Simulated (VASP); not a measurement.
# A VASP study of EuCd2Sb2 (r2SCAN + rVV10 + U): structure first, properties next

How well does r2SCAN + rVV10 + U reproduce what experiment finds for EuCd2Sb2? The cell is relaxed first, and properties follow on it. The steps: full relaxation (r2SCAN + rVV10 + U), single point with fields (r2SCAN + rVV10 + U), band structure (r2SCAN + rVV10 + U), total and projected DOS (r2SCAN + rVV10 + U), band structure (r2SCAN + rVV10 + U + SOC), volume scan with r2SCAN + rVV10 + U, fit for r2SCAN + rVV10 + U and field gradients at the nuclei (r2SCAN + rVV10 + U). The start is a computed cell from the Materials Project.

Main program and level: VASP 6.6.1; r2SCAN with rVV10, DFT+U (Eu f 6 eV), spin-polarised from a ferromagnetic start (one magnetic atom a cell); plane waves and PAW (Eu, Cd, Sb), in the first sound run; inputs show where later runs differ.

The experiments to compare with:

For EuCd2Sb2, trigonal layered, CaAl2Si2 type (single crystal grown by chemical vapour transport with iodine, 300 K), “Magnetic and electronic structure of the layered rare-earth pnictide EuCd2Sb2” (2018, arxiv:1806.00559) gives, by single-crystal X-ray diffraction: lattice constant a 4.703 ± 0.0009 Å; lattice constant c 7.7267 ± 0.0018 Å.

## Step 1: The structure

Before any relaxation, the start is as follows. The structure is trigonal, space group P-3m1 (No. 164). The conventional cell has a = 4.744 Å, b = 4.744 Å, c = 7.705 Å, α = 90.00°, β = 90.00°, γ = 120.00°. Nearest to Eu lie 6 Sb at 3.33 Å. Cd has 4 Sb at 2.89 to 3.00 Å nearest. Nearest to Sb lie 4 Cd at 2.89 to 3.00 Å and 3 Eu at 3.33 Å. Farther neighbours are not listed.

Structure file:

```xyz
5
Lattice="4.7439 0.0000 0.0000 -2.3720 4.1084 0.0000 0.0000 0.0000 7.7045" Properties=species:S:1:pos:R:3 pbc="T T T"
Eu    0.0000    0.0000    0.0000
Cd    2.3720    1.3695    2.8145
Cd    0.0000    2.7389    4.8900
Sb    2.3720    1.3695    5.8124
Sb    0.0000    2.7389    1.8921
```

## Step 2: Full relaxation (r2SCAN + rVV10 + U)

The start need not lie at this functional's minimum. ISIF = 3 frees volume, shape and positions, and EDIFFG sets the threshold on forces and stress at which the search stops. r2SCAN adds the kinetic-energy density, costs more than a GGA and is run with LASPH. LUSE_VDW switches on a nonlocal correlation term for dispersion. A Hubbard U penalises fractional filling of the localised shell, which semilocal functionals favour.

Contents of INCAR:

```
SYSTEM = EuCd2Sb2
PREC = Accurate
ENCUT = 450
EDIFF = 1E-06
NELM = 150
ISMEAR = 1
SIGMA = 0.2
LREAL = .FALSE.
ALGO = Normal
METAGGA = R2SCAN
LUSE_VDW = .TRUE.
IVDW_NL = 2
BPARAM = 11.95
CPARAM = 0.0093
LASPH = .TRUE.
NBANDS = 34
ISPIN = 2
MAGMOM = 7 0 0 0 0
LDAU = .TRUE.
LDAUTYPE = 2
LDAUL = 3 -1 -1
LDAUU = 6 0 0
LDAUJ = 0 0 0
LDAUPRINT = 1
LMAXMIX = 6
AMIX = 0.2
BMIX = 1E-04
AMIX_MAG = 0.8
BMIX_MAG = 1E-04
LORBIT = 11
LWAVE = .FALSE.
LCHARG = .FALSE.
KPAR = 4
IBRION = 2
NSW = 60
ISIF = 3
EDIFFG = -0.01
```

Contents of POSCAR:

```
EuCd2Sb2
1.0
    4.7439215846      0.0000000000      0.0000000000
   -2.3719607923      4.1083566058      0.0000000000
    0.0000000000      0.0000000000      7.7045181700
Eu Cd Sb
1 2 2
Direct
    0.0000000000      0.0000000000      0.0000000000
    0.6666666700      0.3333333300      0.3653041900
    0.3333333300      0.6666666700      0.6346958100
    0.6666666700      0.3333333300      0.7544120900
    0.3333333300      0.6666666700      0.2455879100
```

Contents of KPOINTS:

```
Automatic mesh
0
Gamma
6 6 3
0 0 0
```

PAW data sets: Eu, Cd and Sb (PBE family, release 64).

On the command line:

```
> mpirun -np 4 vasp_std
```

The log of the run:

```text
[banner, memory and clock lines left out]
running    4 mpi-ranks, on    1 nodes
 distrk:  each k-point on    1 cores,    4 groups
 distr:  one band on    1 cores,    1 groups

 POSCAR found type information on POSCAR EuCdSb
 POSCAR found :  3 types and       5 ions
|                                                                             |
|               ----> ADVICE to this user running VASP <----                  |
|                                                                             |
|     You have switched on vdW-DFT.                                           |
|     This routine was written and supplied by Jiri Klimes. We recommend      |
|     that you carefully read and cite the following publications:            |
|       J. Klimes, D.R. Bowler, A. Michelides                                 |
|          J. Phys.: Cond Matt. 22 022201 (2010)                              |
|       J. Klimes, D.R. Bowler, A. Michelides                                 |
|          Phys. Rev. B. 83, 195131 (2011)                                    |
|     and references therein.                                                 |
|                                                                             |

|                                                                             |
|               ----> ADVICE to this user running VASP <----                  |
|                                                                             |
|     You enforced a specific xc type in the INCAR file but a different       |
|     [... a line on the potential file left out ...]
|     I HOPE YOU KNOW WHAT YOU ARE DOING!                                     |
|                                                                             |

 LDA part: xc-table for (None), standard interpolation
 POSCAR, INCAR and KPOINTS ok, starting setup
 FFT: planning ... GRIDC
 FFT: planning ... GRID_SOFT
 FFT: planning ... GRID
 WAVECAR not read
 entering main loop
       N       E                     dE             d eps       ncg     rms          rms(c)
Total rVV10 correction in eV:      1.6120776    65.9557333
Total rVV10 correction in eV:      1.6120776    65.9557333
Total rVV10 correction in eV:      1.6120776    65.9557333
Total rVV10 correction in eV:      1.6120776    65.9557333
DAV:   1     0.266679471085E+03    0.26668E+03   -0.19899E+04  3226   0.416E+03
DAV:   2    -0.805614996534E+02   -0.34724E+03   -0.31057E+03  3312   0.524E+02
DAV:   3    -0.132991234331E+03   -0.52430E+02   -0.51540E+02  3398   0.175E+02
DAV:   4    -0.137986012355E+03   -0.49948E+01   -0.49537E+01  4270   0.447E+01
DAV:   5    -0.138462157972E+03   -0.47615E+00   -0.47479E+00  4374   0.127E+01    0.727E+01
Total rVV10 correction in eV:      1.6129361    65.9557329
Total rVV10 correction in eV:      1.6129361    65.9557329
Total rVV10 correction in eV:      1.6129361    65.9557329
Total rVV10 correction in eV:      1.6129361    65.9557329
DAV:   6    -0.131914537727E+03    0.65476E+01   -0.15062E+01  3588   0.608E+01    0.386E+01
Total rVV10 correction in eV:      1.6201452    65.9557329
Total rVV10 correction in eV:      1.6201452    65.9557329
Total rVV10 correction in eV:      1.6201452    65.9557329
Total rVV10 correction in eV:      1.6201452    65.9557329
DAV:   7    -0.132211562084E+03   -0.29702E+00   -0.28960E+00  3976   0.223E+01    0.230E+01
Total rVV10 correction in eV:      1.6286782    65.9557329
Total rVV10 correction in eV:      1.6286782    65.9557329
Total rVV10 correction in eV:      1.6286782    65.9557329
Total rVV10 correction in eV:      1.6286782    65.9557329
DAV:   8    -0.132208990069E+03    0.25720E-02   -0.52582E-01  4352   0.115E+01    0.132E+01
Total rVV10 correction in eV:      1.6378470    65.9557329
Total rVV10 correction in eV:      1.6378470    65.9557329
Total rVV10 correction in eV:      1.6378470    65.9557329
Total rVV10 correction in eV:      1.6378470    65.9557329
DAV:   9    -0.132172632300E+03    0.36358E-01   -0.29287E-01  3880   0.116E+01    0.836E+00
Total rVV10 correction in eV:      1.6513352    65.9557329
Total rVV10 correction in eV:      1.6513352    65.9557329
Total rVV10 correction in eV:      1.6513352    65.9557329
Total rVV10 correction in eV:      1.6513352    65.9557329
DAV:  10    -0.132201402127E+03   -0.28770E-01   -0.30273E-01  3768   0.104E+01    0.715E+00
Total rVV10 correction in eV:      1.6511568    65.9557329
Total rVV10 correction in eV:      1.6511568    65.9557329
Total rVV10 correction in eV:      1.6511568    65.9557329
Total rVV10 correction in eV:      1.6511568    65.9557329
DAV:  11    -0.132193343687E+03    0.80584E-02   -0.74720E-02  3878   0.512E+00    0.189E+00
Total rVV10 correction in eV:      1.6507575    65.9557329
Total rVV10 correction in eV:      1.6507575    65.9557329
Total rVV10 correction in eV:      1.6507575    65.9557329
Total rVV10 correction in eV:      1.6507575    65.9557329
DAV:  12    -0.132192939934E+03    0.40375E-03   -0.10301E-02  4392   0.179E+00    0.110E+00
Total rVV10 correction in eV:      1.6498179    65.9557329
Total rVV10 correction in eV:      1.6498179    65.9557329
Total rVV10 correction in eV:      1.6498179    65.9557329
Total rVV10 correction in eV:      1.6498179    65.9557329
DAV:  13    -0.132192282961E+03    0.65697E-03   -0.56030E-03  3592   0.172E+00    0.158E+00
Total rVV10 correction in eV:      1.6500464    65.9557329
Total rVV10 correction in eV:      1.6500464    65.9557329
Total rVV10 correction in eV:      1.6500464    65.9557329
Total rVV10 correction in eV:      1.6500464    65.9557329
DAV:  14    -0.132192588879E+03   -0.30592E-03   -0.21255E-03  4256   0.483E-01    0.582E-01
Total rVV10 correction in eV:      1.6497354    65.9557329
Total rVV10 correction in eV:      1.6497354    65.9557329
Total rVV10 correction in eV:      1.6497354    65.9557329
Total rVV10 correction in eV:      1.6497354    65.9557329
DAV:  15    -0.132192533045E+03    0.55833E-04   -0.54233E-04  3376   0.186E-01    0.504E-01
Total rVV10 correction in eV:      1.6495013    65.9557329
Total rVV10 correction in eV:      1.6495013    65.9557329
Total rVV10 correction in eV:      1.6495013    65.9557329
Total rVV10 correction in eV:      1.6495013    65.9557329
DAV:  16    -0.132192528418E+03    0.46276E-05   -0.94420E-05  3584   0.584E-02    0.273E-01
Total rVV10 correction in eV:      1.6495310    65.9557329
Total rVV10 correction in eV:      1.6495310    65.9557329
Total rVV10 correction in eV:      1.6495310    65.9557329
Total rVV10 correction in eV:      1.6495310    65.9557329
DAV:  17    -0.132192529544E+03   -0.11259E-05   -0.17109E-05  3552   0.769E-02    0.920E-02
Total rVV10 correction in eV:      1.6495459    65.9557329
[...]
Total rVV10 correction in eV:      1.6404913    65.9557319
DAV:   6    -0.132195977743E+03    0.13887E-02   -0.17095E-03  4008   0.577E-01    0.150E+00
Total rVV10 correction in eV:      1.6399283    65.9557319
Total rVV10 correction in eV:      1.6399283    65.9557319
Total rVV10 correction in eV:      1.6399283    65.9557319
Total rVV10 correction in eV:      1.6399283    65.9557319
DAV:   7    -0.132195223050E+03    0.75469E-03   -0.27330E-03  3766   0.484E-01    0.481E-01
Total rVV10 correction in eV:      1.6397529    65.9557319
Total rVV10 correction in eV:      1.6397529    65.9557319
Total rVV10 correction in eV:      1.6397529    65.9557319
Total rVV10 correction in eV:      1.6397529    65.9557319
DAV:   8    -0.132195265741E+03   -0.42692E-04   -0.11436E-03  4240   0.475E-01    0.654E-01
Total rVV10 correction in eV:      1.6397832    65.9557319
Total rVV10 correction in eV:      1.6397832    65.9557319
Total rVV10 correction in eV:      1.6397832    65.9557319
Total rVV10 correction in eV:      1.6397832    65.9557319
DAV:   9    -0.132195319471E+03   -0.53730E-04   -0.12585E-04  3592   0.670E-02    0.421E-01
Total rVV10 correction in eV:      1.6398613    65.9557319
Total rVV10 correction in eV:      1.6398613    65.9557319
Total rVV10 correction in eV:      1.6398613    65.9557319
Total rVV10 correction in eV:      1.6398613    65.9557319
DAV:  10    -0.132195331924E+03   -0.12452E-04   -0.36167E-05  4132   0.960E-02    0.274E-01
Total rVV10 correction in eV:      1.6398717    65.9557319
Total rVV10 correction in eV:      1.6398717    65.9557319
Total rVV10 correction in eV:      1.6398717    65.9557319
Total rVV10 correction in eV:      1.6398717    65.9557319
DAV:  11    -0.132195337943E+03   -0.60191E-05   -0.82750E-06  3550   0.343E-02    0.138E-01
Total rVV10 correction in eV:      1.6398760    65.9557319
Total rVV10 correction in eV:      1.6398760    65.9557319
Total rVV10 correction in eV:      1.6398760    65.9557319
Total rVV10 correction in eV:      1.6398760    65.9557319
DAV:  12    -0.132195339470E+03   -0.15269E-05   -0.42175E-06  2564   0.329E-02    0.414E-02
Total rVV10 correction in eV:      1.6398415    65.9557319
Total rVV10 correction in eV:      1.6398415    65.9557319
Total rVV10 correction in eV:      1.6398415    65.9557319
Total rVV10 correction in eV:      1.6398415    65.9557319
DAV:  13    -0.132195338989E+03    0.48019E-06   -0.94640E-07  1554   0.157E-02
Total rVV10 correction in eV:      1.6398098    65.9557319
Total rVV10 correction in eV:      1.6398098    65.9557319
Total rVV10 correction in eV:      1.6398098    65.9557319
Total rVV10 correction in eV:      1.6398098    65.9557319
Total rVV10 correction in eV:      1.6398209    65.9557319
Total rVV10 correction in eV:      1.6398209    65.9557319
Total rVV10 correction in eV:      1.6398209    65.9557319
Total rVV10 correction in eV:      1.6398209    65.9557319
   2 F= -.13219534E+03 E0= -.13219545E+03  d E =-.281034E-02  mag=     6.9964
[... from here on, the cycles between the ionic steps are left out ...]
   3 F= -.13219555E+03 E0= -.13219565E+03  d E =-.302428E-02  mag=     6.9961
   4 F= -.13219555E+03 E0= -.13219565E+03  d E =-.302509E-02  mag=     6.9961
   5 F= -.13219478E+03 E0= -.13219484E+03  d E =-.224712E-02  mag=     6.9957
   6 F= -.13219551E+03 E0= -.13219560E+03  d E =-.298286E-02  mag=     6.9960
   7 F= -.13219554E+03 E0= -.13219563E+03  d E =-.301043E-02  mag=     6.9960
   8 F= -.13219555E+03 E0= -.13219564E+03  d E =-.301705E-02  mag=     6.9961
   9 F= -.13219573E+03 E0= -.13219584E+03  d E =-.186416E-03  mag=     6.9963
  10 F= -.13219591E+03 E0= -.13219604E+03  d E =-.360460E-03  mag=     6.9967
  11 F= -.13219592E+03 E0= -.13219610E+03  d E =-.378525E-03  mag=     6.9973
  12 F= -.13219597E+03 E0= -.13219613E+03  d E =-.426318E-03  mag=     6.9970
  13 F= -.13219613E+03 E0= -.13219628E+03  d E =-.153126E-03  mag=     6.9970
  14 F= -.13219629E+03 E0= -.13219644E+03  d E =-.320259E-03  mag=     6.9969
  15 F= -.13219634E+03 E0= -.13219648E+03  d E =-.468223E-04  mag=     6.9969
  16 F= -.13219638E+03 E0= -.13219651E+03  d E =-.891420E-04  mag=     6.9967
  17 F= -.13219599E+03 E0= -.13219610E+03  d E =0.297840E-03  mag=     6.9964
  18 F= -.13219637E+03 E0= -.13219649E+03  d E =-.740612E-04  mag=     6.9967
  19 F= -.13219638E+03 E0= -.13219651E+03  d E =-.857515E-04  mag=     6.9967
  20 F= -.13219638E+03 E0= -.13219651E+03  d E =-.883299E-04  mag=     6.9967
 curvature:  -0.09 expect dE=-0.474E-05 dE for cont linesearch -0.874E-06
 ZBRENT: accuracy reached
 trial: gam= 0.00000 g(F)=  0.181E-04 g(S)=  0.322E-04 ort =-0.387E-04 (trialstep = 0.926E+00)
 search vector abs. value=  0.503E-04
 bond charge predicted
       N       E                     dE             d eps       ncg     rms          rms(c)
Total rVV10 correction in eV:      1.6436686    65.9557327
Total rVV10 correction in eV:      1.6436686    65.9557327
Total rVV10 correction in eV:      1.6436686    65.9557327
Total rVV10 correction in eV:      1.6436686    65.9557327
DAV:   1    -0.132196601452E+03   -0.22061E-03   -0.58093E-03  3496   0.197E+00    0.424E-01
Total rVV10 correction in eV:      1.6438351    65.9557328
Total rVV10 correction in eV:      1.6438351    65.9557328
Total rVV10 correction in eV:      1.6438351    65.9557328
Total rVV10 correction in eV:      1.6438351    65.9557328
DAV:   2    -0.132196475310E+03    0.12614E-03   -0.58226E-04  3768   0.468E-01    0.146E-01
Total rVV10 correction in eV:      1.6439282    65.9557328
Total rVV10 correction in eV:      1.6439282    65.9557328
Total rVV10 correction in eV:      1.6439282    65.9557328
Total rVV10 correction in eV:      1.6439282    65.9557328
DAV:   3    -0.132196422018E+03    0.53292E-04   -0.87086E-05  3804   0.243E-01    0.105E-01
Total rVV10 correction in eV:      1.6439898    65.9557328
Total rVV10 correction in eV:      1.6439898    65.9557328
Total rVV10 correction in eV:      1.6439898    65.9557328
Total rVV10 correction in eV:      1.6439898    65.9557328
DAV:   4    -0.132196401977E+03    0.20042E-04   -0.44853E-05  4138   0.144E-01    0.664E-02
Total rVV10 correction in eV:      1.6440006    65.9557328
Total rVV10 correction in eV:      1.6440006    65.9557328
Total rVV10 correction in eV:      1.6440006    65.9557328
Total rVV10 correction in eV:      1.6440006    65.9557328
DAV:   5    -0.132196399070E+03    0.29069E-05   -0.61836E-06  2642   0.240E-02    0.539E-02
Total rVV10 correction in eV:      1.6440166    65.9557328
Total rVV10 correction in eV:      1.6440166    65.9557328
Total rVV10 correction in eV:      1.6440166    65.9557328
Total rVV10 correction in eV:      1.6440166    65.9557328
DAV:   6    -0.132196393349E+03    0.57207E-05   -0.17196E-06  2102   0.373E-02    0.307E-02
Total rVV10 correction in eV:      1.6440513    65.9557328
Total rVV10 correction in eV:      1.6440513    65.9557328
Total rVV10 correction in eV:      1.6440513    65.9557328
Total rVV10 correction in eV:      1.6440513    65.9557328
DAV:   7    -0.132196386889E+03    0.64604E-05   -0.14499E-05  4102   0.773E-02    0.364E-02
Total rVV10 correction in eV:      1.6440501    65.9557328
Total rVV10 correction in eV:      1.6440501    65.9557328
Total rVV10 correction in eV:      1.6440501    65.9557328
Total rVV10 correction in eV:      1.6440501    65.9557328
DAV:   8    -0.132196386384E+03    0.50439E-06   -0.28974E-06  1976   0.240E-02
Total rVV10 correction in eV:      1.6440502    65.9557328
Total rVV10 correction in eV:      1.6440502    65.9557328
Total rVV10 correction in eV:      1.6440502    65.9557328
Total rVV10 correction in eV:      1.6440502    65.9557328
Total rVV10 correction in eV:      1.6440480    65.9557328
Total rVV10 correction in eV:      1.6440480    65.9557328
Total rVV10 correction in eV:      1.6440480    65.9557328
Total rVV10 correction in eV:      1.6440480    65.9557328
  21 F= -.13219639E+03 E0= -.13219653E+03  d E =-.577261E-05  mag=     6.9968
 trial-energy change:   -0.000006  1 .order   -0.000021   -0.000047    0.000004
 step:   0.8591(harm=  0.8591)  dis= 0.00057  next Energy=  -132.196402 (dE=-0.216E-04)
 reached required accuracy - stopping structural energy minimisation
```

Run time: 35 min. Hardware: 4 MPI ranks of Intel Xeon 6975P-C (Granite Rapids), shared host; peak memory 2.7 GiB; 2.3 h of CPU time.

The logs omit lines about the potential files and the build; timing stands in the text.

(Continued in part 2 of 11.)

[Lines on the potential files, build, host, timing and source positions are cut from VASP's logs without a mark.]

[Logs are printed without paths, hosts, clocks, repeated set-up lines and the standing remarks that a program may print on its own settings, such as how far it seeks lower states.]

[Hosts, paths, dates, database ids (printed as entryN), source tags and the programs' standing remarks are cut or masked in the printed files.]

[A measured line is paired with the nearest computed mode of its activity, which favours agreement.]

[In band tables of VASP the shares of atoms and orbitals are scaled to a sum of 1 inside the atoms' spheres.]
